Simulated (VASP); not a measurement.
# CrO2: energy above the fitted minimum against volume, fitted and tested on a withheld row

System: CrO2, 2 Cr and 4 O in the cell, space group P4_2/mnm. From the study “CrO2: structure and properties in VASP”.

Method: AM05, spin-polarised from an antiferromagnetic start; plane waves and PAW (Cr_pv, O); Birch-Murnaghan fit, AM05; plane waves and PAW (VASP 6.6.1). The k-sampling is coarse for a metal, so the Fermi level, moments, pressures and the shape of the cell carry errors. A metal found without U or exact exchange in such a compound may be an artefact of the functional and of the small cell. Only the typed magnetic starts were tried, so the magnetic ground state may differ and with it the other results. Modes at Γ alone can't show that the crystal is stable at other wave vectors. No search among competing phases was made, and a listed structure need not be the one stable at ambient conditions. All values are for a static lattice at zero temperature.

The table, with one value held back:

| volume (Å³/atom) | energy above the fitted minimum (eV/atom) |
| --- | --- |
| 8.7417 | 0.03166 |
| 8.9277 | ? |
| 9.1137 | 0.00355 |
| 9.2997 | 0.00000 |
| 9.4857 | 0.00249 |
| 9.6717 | 0.01038 |
| 9.8577 | 0.02301 |

Q: Choose a law, fit it, and give the withheld energy above the fitted minimum (volume = 8.9277 Å³/atom).

**Law.** Energy against volume follows the Birch–Murnaghan form, which is a polynomial in the Eulerian strain: third order, a cubic in t = (V/9.2997)^(−2/3) − 1. In symbols, E = c0 + c1 t + c2 t² + c3 t³, with energy above the fitted minimum in eV/atom.

**Fit.** Least squares on 6 rows gives c0 = 1.0157e-5, c1 = 0.0303998, c2 = 16.8724 and c3 = 5.96944.

| volume (Å³/atom) | t | computed | fit | computed − fit |
| --- | --- | --- | --- | --- |
| 8.7417 | 0.042114 | 0.03166 | 0.031661 | -0.000001 |
| 9.1137 | 0.01356 | 0.00355 | 0.003540 | 0.000010 |
| 9.2997 | 0 | 0.00000 | 0.000010 | -0.000010 |
| 9.4857 | -0.013115 | 0.00249 | 0.002500 | -0.000010 |
| 9.6717 | -0.025809 | 0.01038 | 0.010362 | 0.000018 |
| 9.8577 | -0.038102 | 0.02301 | 0.023017 | -0.000007 |

The slope vanishes at t = -9.01e-4, so the minimum lies at V = 9.2997 × (1 + t)^(−3/2) = 9.312 Å³/atom. There B = V d²E/dV² = (4/9)(1 + t)² (d²E/dt²) / V = 257 GPa.

**Prediction.** At volume = 8.9277 Å³/atom, t = 0.027589, so the law predicts 0.013817 eV/atom. The computed value is 0.01385 eV/atom, 0.000033 above the prediction. The row lies between fitted rows, so this is an interpolation. The miss is 3.1 times the rms residual of the fit, 0.000011.

Wall times in the study that this comes from, which may hold more runs than are used here (VASP, AM05, spin-polarised, CrO2, 6 atoms, cutoff 520 eV), all on 2 MPI ranks of Intel Xeon Platinum 8488C (Sapphire Rapids), shared host:

| run | k-mesh | runs | wall time |
| --- | --- | --- | --- |
| cell relaxation | 5×5×7 | 2 | 1.7 to 4.6 min each |
| SCF | 5×5×7 | 7 | 23 to 57 s each |
| SCF and bands | 5×5×7 | 1 | 3.5 min |
| SCF and DOS | 7×7×10 | 1 | 2.9 min |
| DFPT phonons | 7×7×11 | 1 | 20 min |

[Hosts, paths, dates, database ids (printed as entryN), source tags and the programs' standing remarks are cut or masked in the printed files.]

[A measured line is paired with the nearest computed mode of its activity, which favours agreement.]

[In band tables of VASP the shares of atoms and orbitals are scaled to a sum of 1 inside the atoms' spheres.]
